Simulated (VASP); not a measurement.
# CsO (Immm) in VASP: notebook, part 2 of 2

VASP 6.6.1. The steps go on from the part before.

**3. Single point, r2SCAN**

This run uses another cell than the first one, of 27.87 Å³/atom.

File POSCAR:

```
CsO
1.0
   -2.2021064600      3.2896699600      3.8475783400
    2.2021064600     -3.2896699600      3.8475783400
    2.2021064600      3.2896699600     -3.8475783400
Cs O
2 2
Direct
    0.7411023212      0.7411023212      0.0000000000
    0.2588976788      0.2588976788      0.0000000000
    0.6139332847      0.0000000000      0.6139332847
    0.3860667153      0.0000000000      0.3860667153
```

File INCAR.step1:

```
SYSTEM = CsO
PREC = Accurate
ENCUT = 520
ISMEAR = -1
SIGMA = 0.02
LREAL = .False.
LASPH = .True.
NELM = 80
NBANDS = 23
GGA = PE
ALGO = Normal
EDIFF = 1E-4
LWAVE = .True.
LCHARG = .False.
```

File INCAR.step2:

```
SYSTEM = CsO
PREC = Accurate
ENCUT = 520
EDIFF = 1E-6
ISMEAR = -1
SIGMA = 0.02
LREAL = .False.
LASPH = .True.
NELM = 80
ALGO = Normal
ISIF = 2
LWAVE = .False.
LCHARG = .False.
METAGGA = R2SCAN
LMIXTAU = .True.
NBANDS = 23
ISTART = 1
```

File KPOINTS:

```
regular mesh
0
Gamma
  8 8 8
  0 0 0
```

Potentials or basis: VASP PAW PBE potentials, release 64 (Cs_sv, O).

Run with:

```console
> cat potpaw_PBE.64/Cs_sv/POTCAR potpaw_PBE.64/O/POTCAR > POTCAR
> cp INCAR.step1 INCAR
> mpirun -np 1 vasp_std > vasp.out
> cp INCAR.step2 INCAR
> mpirun -np 1 vasp_std > vasp.out
```

OUTCAR:

```text
SYSTEM = CsO
   PREC = Accurate
   ENCUT = 520
   EDIFF = 1E-6
   ISMEAR = -1
   LREAL = .False.
   LASPH = .True.
   NELM = 80
   ISIF = 2
   METAGGA = R2SCAN
   ISTART = 1

 ion  position               nearest neighbor table
   1  0.741  0.741  0.000-
   2  0.259  0.259  0.000-
   3  0.614  0.000  0.614-   4 1.50
   4  0.386  0.000  0.386-   3 1.50

  LATTYP: Found a body centered orthorhombic cell.
 ALAT       =     4.4042129200
 B/A-ratio  =     1.4938741699
 C/A-ratio  =     1.7472263080

  Lattice vectors:

 A1 = (  -2.2021064600,   3.2896699600,   3.8475783400)
 A2 = (   2.2021064600,  -3.2896699600,   3.8475783400)
 A3 = (   2.2021064600,   3.2896699600,  -3.8475783400)

Analysis of symmetry for initial positions (statically):
=====================================================================
 Subroutine PRICEL returns:
 Original cell was already a primitive cell.

 Routine SETGRP: Setting up the symmetry group for a
 body centered orthorhombic supercell.

 Subroutine GETGRP returns: Found  8 space group operations
 (whereof  8 operations were pure point group operations)
 out of a pool of  8 trial point group operations.

The static configuration has the point symmetry D_2h.

Analysis of symmetry for dynamics (positions and initial velocities):
=====================================================================
 Subroutine PRICEL returns:
 Original cell was already a primitive cell.

 Routine SETGRP: Setting up the symmetry group for a
 body centered orthorhombic supercell.

 Subroutine GETGRP returns: Found  8 space group operations
 (whereof  8 operations were pure point group operations)
 out of a pool of  8 trial point group operations.

The dynamic configuration has the point symmetry D_2h.

 Subroutine INISYM returns: Found  8 space group operations
 (whereof  8 operations are pure point group operations),
 and found     1 'primitive' translations

----------------------------------------------------------------------------------------

                                     Primitive cell

  volume of cell :     111.4906

  direct lattice vectors                    reciprocal lattice vectors
    -2.202106460  3.289669960  3.847578340     0.000000000  0.151990931  0.129951870
     2.202106460 -3.289669960  3.847578340     0.227055326  0.000000000  0.129951870
     2.202106460  3.289669960 -3.847578340     0.227055326  0.151990931  0.000000000

  length of vectors
     5.520422121  5.520422121  5.520422121     0.199971827  0.261613474  0.273231338

  position of ions in fractional coordinates (direct lattice)
     0.741102321  0.741102321  0.000000000
     0.258897679  0.258897679  0.000000000
     0.613933285  0.000000000  0.613933285
     0.386066715  0.000000000  0.386066715

  ion indices of the primitive-cell ions
   primitive index   ion index
                 1           1
                 2           2
                 3           3
                 4           4

----------------------------------------------------------------------------------------

 KPOINTS: regular mesh

Automatic generation of k-mesh.
 Grid dimensions read from file:
 generate k-points for:    8    8    8

 Generating k-lattice:

  Cartesian coordinates                     Fractional coordinates (reciprocal lattice)
     0.000000000  0.018998866  0.016243984     0.125000000 -0.000000000  0.000000000
     0.028381916  0.000000000  0.016243984     0.000000000  0.125000000  0.000000000
     0.028381916  0.018998866  0.000000000     0.000000000 -0.000000000  0.125000000

  Length of vectors
     0.024996478  0.032701684  0.034153917

  Shift w.r.t. Gamma in fractional coordinates (k-lattice)
     0.000000000  0.000000000  0.000000000

 Subroutine IBZKPT returns following result:
 ===========================================

 Found     95 irreducible k-points:

 Following reciprocal coordinates:
            Coordinates               Weight
  0.000000  0.000000  0.000000      1.000000
  0.125000 -0.000000  0.000000      4.000000
  0.250000 -0.000000  0.000000      4.000000
  0.375000  0.000000  0.000000      4.000000
  0.500000 -0.000000  0.000000      2.000000
 -0.000000  0.125000  0.000000      4.000000
[... 16 lines left out ...]
  0.125000  0.375000  0.000000      8.000000
  0.250000  0.375000 -0.000000      8.000000
 [... further k-points ...]
   k-points           NKPTS =     95   k-points in BZ     NKDIM =     95   number of bands    NBANDS=     23
   number of dos      NEDOS =    301   number of ions     NIONS =      4
   total plane-waves  NPLWV =  74088
   dimension x,y,z NGX =    42 NGY =   42 NGZ =   42
   dimension x,y,z NGXF=    84 NGYF=   84 NGZF=   84
   ions per type =               2   2
   NGX,Y,Z   is equivalent  to a cutoff of  12.65, 12.65, 12.65 a.u.
   NGXF,Y,Z  is equivalent  to a cutoff of  25.30, 25.30, 25.30 a.u.
 SYSTEM =  CsO
   PREC   = accura    normal or accurate (medium, high low for compatibility)
   ISTART =      1    job   : 0-new  1-cont  2-samecut
   ICHARG =      0    charge: 1-file 2-atom 10-const
   ISPIN  =      1    spin polarized calculation?
   LNONCOLLINEAR =      F non collinear calculations
   LSORBIT =      F    spin-orbit coupling
   LASPH  =      T    aspherical Exc in radial PAW
   ENCUT  =  520.0 eV  38.22 Ry    6.18 a.u.  10.26 10.26 10.26*2*pi/ulx,y,z
   NELM   =     80;   NELMIN=  2; NELMDL=  0     # of ELM steps
   EDIFF  = 0.1E-05   stopping-criterion for ELM
   LREAL  =      F    real-space projection
   EDIFFG = 0.1E-04   stopping-criterion for IOM
   NSW    =      0    number of steps for IOM
   IBRION =     -1    ionic relax: 0-MD 1-quasi-New 2-CG
   NFREE  =      0    steps in history (QN), initial steepest desc. (CG)
   ISIF   =      2    stress and relaxation
   ISYM   =      2    0-nonsym 1-usesym 2-fastsym
   POTIM  = 0.5000    time-step for ionic-motion
   TEBEG  =    0.0;   TEEND  =   0.0 temperature during run
   PSTRESS=    0.0 pullay stress
   NELECT =      30.0000    total number of electrons
   NUPDOWN=      -1.0000    fix difference up-down
   EMIN   =  10.00;   EMAX   =-10.00  energy-range for DOS
   EFERMI =   0.00;   METHOD = LEGACY
   ISMEAR =    -1;   SIGMA  =   0.02  broadening in eV -4-tet -1-fermi 0-gaus
   EFERMI_NEDOS =   21; number of points for ismear=-14 and -15
   IALGO  =     38    algorithm
   IMIX   =      4    mixing-type and parameters
     AMIX     =   0.40;   BMIX     =  1.00
     AMIX_MAG =   1.60;   BMIX_MAG =  1.00
  volume/ion in A,a.u.               =      27.87       188.09
  Fermi-wavevector in a.u.,A,eV,Ry     =   1.056905  1.997261 15.198358  1.117048
  Thomas-Fermi vector in A             =   2.192158
   LORBIT       =      0    0 simple, 1 ext, 2 COOP (PROOUT), +10 PAW based schemes
   METAGGA = R2SCAN    functional components
   LHFCALC =     F    Hartree Fock is set to
   AEXX    =    0.0000 exact exchange contribution
   IVDW    =     0    specifies the selected vdW correction
   LEPSILON=     F    determine dielectric tensor
   LRPA    =     F    only Hartree local field effects (RPA)
 non-spin polarized calculation
  energy-cutoff  :      520.00
  volume of cell :      111.49
 maximum number of plane-waves:      3035
 NGX is ok and might be reduce to    42
   NGX = 21   NGY = 21   NGZ = 21

 number of electron      29.9999994 magnetization

 Free energy of the ion-electron system (eV)
  ---------------------------------------------------
  ext. energy  EPLUGINS =         0.00000000
  ---------------------------------------------------
  free energy    TOTEN  =       -66.57471348 eV

  energy without entropy =      -66.57471348  energy(sigma->0) =      -66.57471348

 E-fermi :   2.4020     XC(G=0):  -8.6740

 val. band max:        1.9962770998   @ k =   0.0000   0.0000   0.0000
 cond. band min:       3.9953304228   @ k =   0.1250  -0.1250   0.1250
 fundamental gap:      1.9990533230
 Fermi energy:         2.4019613423

 k-point     1 :       0.0000    0.0000    0.0000
  band No.  band energies     occupation
      1     -20.9969      2.00000
      2     -20.4191      2.00000
      3     -19.1699      2.00000
      4     -13.1740      2.00000
      5      -7.7754      2.00000
      6      -7.5754      2.00000
[... 613 lines left out ...]
     22       9.0741      0.00000
     23       9.2335      0.00000

 [... further k-points ...]

------------------------ aborting loop because EDIFF is reached ----------------------------------------

  FORCE on cell =-STRESS in cart. coord.  units (eV):
  Direction    XX          YY          ZZ          XY          YZ          ZX
  --------------------------------------------------------------------------------------
  -------------------------------------------------------------------------------------
  Total       -0.7463977     -0.3126943     -0.7974400      0.0000000      0.0000000      0.0000000
  in kB      -10.7261236     -4.4935795    -11.4596272      0.0000000      0.0000000      0.0000000
  external PRESSURE =      -8.8931101 kB  Pullay stress =       0.0000000 kB

 VOLUME and BASIS-vectors are now :
 -----------------------------------------------------------------------------
  energy-cutoff  :      520.00
  volume of cell :      111.49
      direct lattice vectors                 reciprocal lattice vectors
    -2.202106460  3.289669960  3.847578340     0.000000000  0.151990931  0.129951870
     2.202106460 -3.289669960  3.847578340     0.227055326  0.000000000  0.129951870
     2.202106460  3.289669960 -3.847578340     0.227055326  0.151990931  0.000000000

 POSITION                                       TOTAL-FORCE (eV/Angst)
 -----------------------------------------------------------------------------------
      0.00000      0.00000      5.70290        -0.000000      0.000000      0.036493
      0.00000      0.00000      1.99226         0.000000      0.000000     -0.036493
      0.00000      4.03928      0.00000         0.000000      0.308296     -0.000000
      0.00000      2.54006      0.00000        -0.000000     -0.308296     -0.000000
 -----------------------------------------------------------------------------------
    total drift:                               -0.000000     -0.000000      0.000000

  FREE ENERGIE OF THE ION-ELECTRON SYSTEM (eV)
  ---------------------------------------------------
  free  energy   TOTEN  =       -66.5747134832 eV

  energy  without entropy=      -66.5747134832  energy(sigma->0) =      -66.57471348
```

It took 8.9 min on 1 thread of Intel Xeon 6975P-C (Granite Rapids), shared host; peak memory 0.41 GiB.

Results:

| Item | Value |
| --- | --- |
| Free energy | -66.5747 eV |
| Pressure | -0.9 GPa |
| Largest force | 0.308 eV/Å |
| Band gap on the k mesh | 2.00 eV (least direct gap 2.10 eV) |

Forces on the atoms (eV/Å):
```
Cs   0.000  0.000  0.036
Cs   0.000  0.000 -0.036
O    0.000  0.308  0.000
O    0.000 -0.308  0.000
```

Stress tensor (GPa, compression positive):
```
-1.07  0.00  0.00
 0.00 -0.45  0.00
 0.00  0.00 -1.15
```

Caveat: the PAW data sets were made with another functional, which shifts forces and pressure a little; spin-orbit coupling is left out, which moves the levels of the heavy elements. r2SCAN opens gaps a little over a GGA but as a rule still falls short of measured ones.

**4. Single point, r2SCAN, non-collinear spin, zero start, spin-orbit coupling**

This run uses another cell than the first one, of 26.29 Å³/atom.

File POSCAR:

```
CsO
1.0
   -2.1597477100      3.2263913200      3.7735680200
    2.1597477100     -3.2263913200      3.7735680200
    2.1597477100      3.2263913200     -3.7735680200
Cs O
2 2
Direct
    0.7457778200      0.7457778200      0.0000000000
    0.2542221800      0.2542221800      0.0000000000
    0.6158319700      0.0000000000      0.6158319700
    0.3841680300      0.0000000000      0.3841680300
```

File INCAR.step1:

```
ALGO     = Normal         # electronic algorithm
EDIFF    = 1E-4           # SCF threshold, eV
ENCUT    = 520            # plane-wave cutoff, eV
GGA      = PE             # functional
GGA_COMPAT= False        
ISMEAR   = -1             # smearing method
LASPH    = True           # aspherical terms in the spheres
LCHARG   = False          # write CHGCAR
LREAL    = False          # projectors in reciprocal space
LSORBIT  = True           # spin-orbit coupling
LWAVE    = True           # write WAVECAR
MAGMOM   = 0 0 0 0 0 0 0 0 0 0 0 0 # initial moments
NBANDS   = 44             # bands
NELM     = 150            # most SCF steps
PREC     = Accurate       # precision mode
SIGMA    = 0.02           # smearing width, eV
```

File INCAR.step2:

```
ALGO     = Normal         # electronic algorithm
EDIFF    = 1E-6           # SCF threshold, eV
ENCUT    = 520            # plane-wave cutoff, eV
GGA_COMPAT= False        
ISIF     = 2              # what is computed and relaxed
ISMEAR   = -1             # smearing method
ISTART   = 1            
LASPH    = True           # aspherical terms in the spheres
LCHARG   = True           # write CHGCAR
LMIXTAU  = True         
LORBIT   = 11             # projections on sites
LORBMOM  = True         
LREAL    = False          # projectors in reciprocal space
LSORBIT  = True           # spin-orbit coupling
LVHAR    = True         
LWAVE    = False          # write WAVECAR
MAGMOM   = 0 0 0 0 0 0 0 0 0 0 0 0 # initial moments
METAGGA  = R2SCAN         # meta-GGA
NBANDS   = 44             # bands
NELM     = 150            # most SCF steps
PREC     = Accurate       # precision mode
SIGMA    = 0.02           # smearing width, eV
```

File KPOINTS:

```
k-points
0
Gamma
  2 2 2
```

Run with:

```console
> cat potpaw_PBE.64/Cs_sv/POTCAR potpaw_PBE.64/O/POTCAR > POTCAR
> cp INCAR.step1 INCAR
> mpirun -np 1 vasp_ncl > vasp.out
> cp INCAR.step2 INCAR
> mpirun -np 1 vasp_ncl > vasp.out
```

Run time: 11 min. Hardware: 1 thread of Oxide Virtual Turin-like, shared host; peak memory 0.56 GiB.

It converged, with:

| Property | Result |
| --- | --- |
| Free energy | -66.8748 eV |
| Pressure | 0.6 GPa |
| Largest force | 0.375 eV/Å |
| Net moment | 0.00 μB per cell |
| Valence electrons inside the program's atomic spheres | Cs 6.62; O 4.91 |

Forces in eV/Å, atoms in the order of the input:
```
Cs   0.000  0.000  0.042
Cs   0.000  0.000 -0.042
O    0.000  0.375  0.000
O    0.000 -0.375  0.000
```

Stress tensor (GPa, compression positive):
```
0.35 0.00 0.00
0.00 0.89 0.00
0.00 0.00 0.43
```

Moments on the atoms (μB; x, y, z):
```
Cs  0.00 0.00 0.00
Cs  0.00 0.00 0.00
O   0.00 0.00 0.00
O   0.00 0.00 0.00
```

Caveat: the k points lie up to 0.84 Å⁻¹ apart; the PAW data sets were made with another functional, which shifts forces and pressure a little.

**5. Summary**

| spin | cell | k mesh | gap on the mesh (eV) | pressure (GPa) | largest force (eV/Å) |
| --- | --- | --- | --- | --- | --- |
| off | a = 5.485 Å, angles 133.0, 106.8, 91.6°, 4 atoms, atomic positions A | 8 × 8 × 8 | 2.04 | -0.5 | 0.31 |
| off | a = 5.520 Å, angles 133.0, 106.8, 91.6°, 4 atoms, atomic positions B | 8 × 8 × 8 | 2.00 | -0.9 | 0.31 |
| non-collinear, zero start, SOC | a = 5.414 Å, angles 133.0, 106.8, 91.6°, 4 atoms, atomic positions C | 2 × 2 × 2 | - | 0.6 | 0.38 |

Alike in all rows: task single point; level r2SCAN; potentials or basis VASP PAW PBE potentials, release 64 (Cs_sv, O); cutoff (eV) 520; smearing fermi-dirac 0.02 eV.

Caveats: some runs use coarse meshes; the PAW data sets were made with another functional, which shifts forces and pressure a little; spin-orbit coupling is left out, which moves the levels of the heavy elements (at least some runs).

Absolute energies hang on the potentials; compare differences alone.
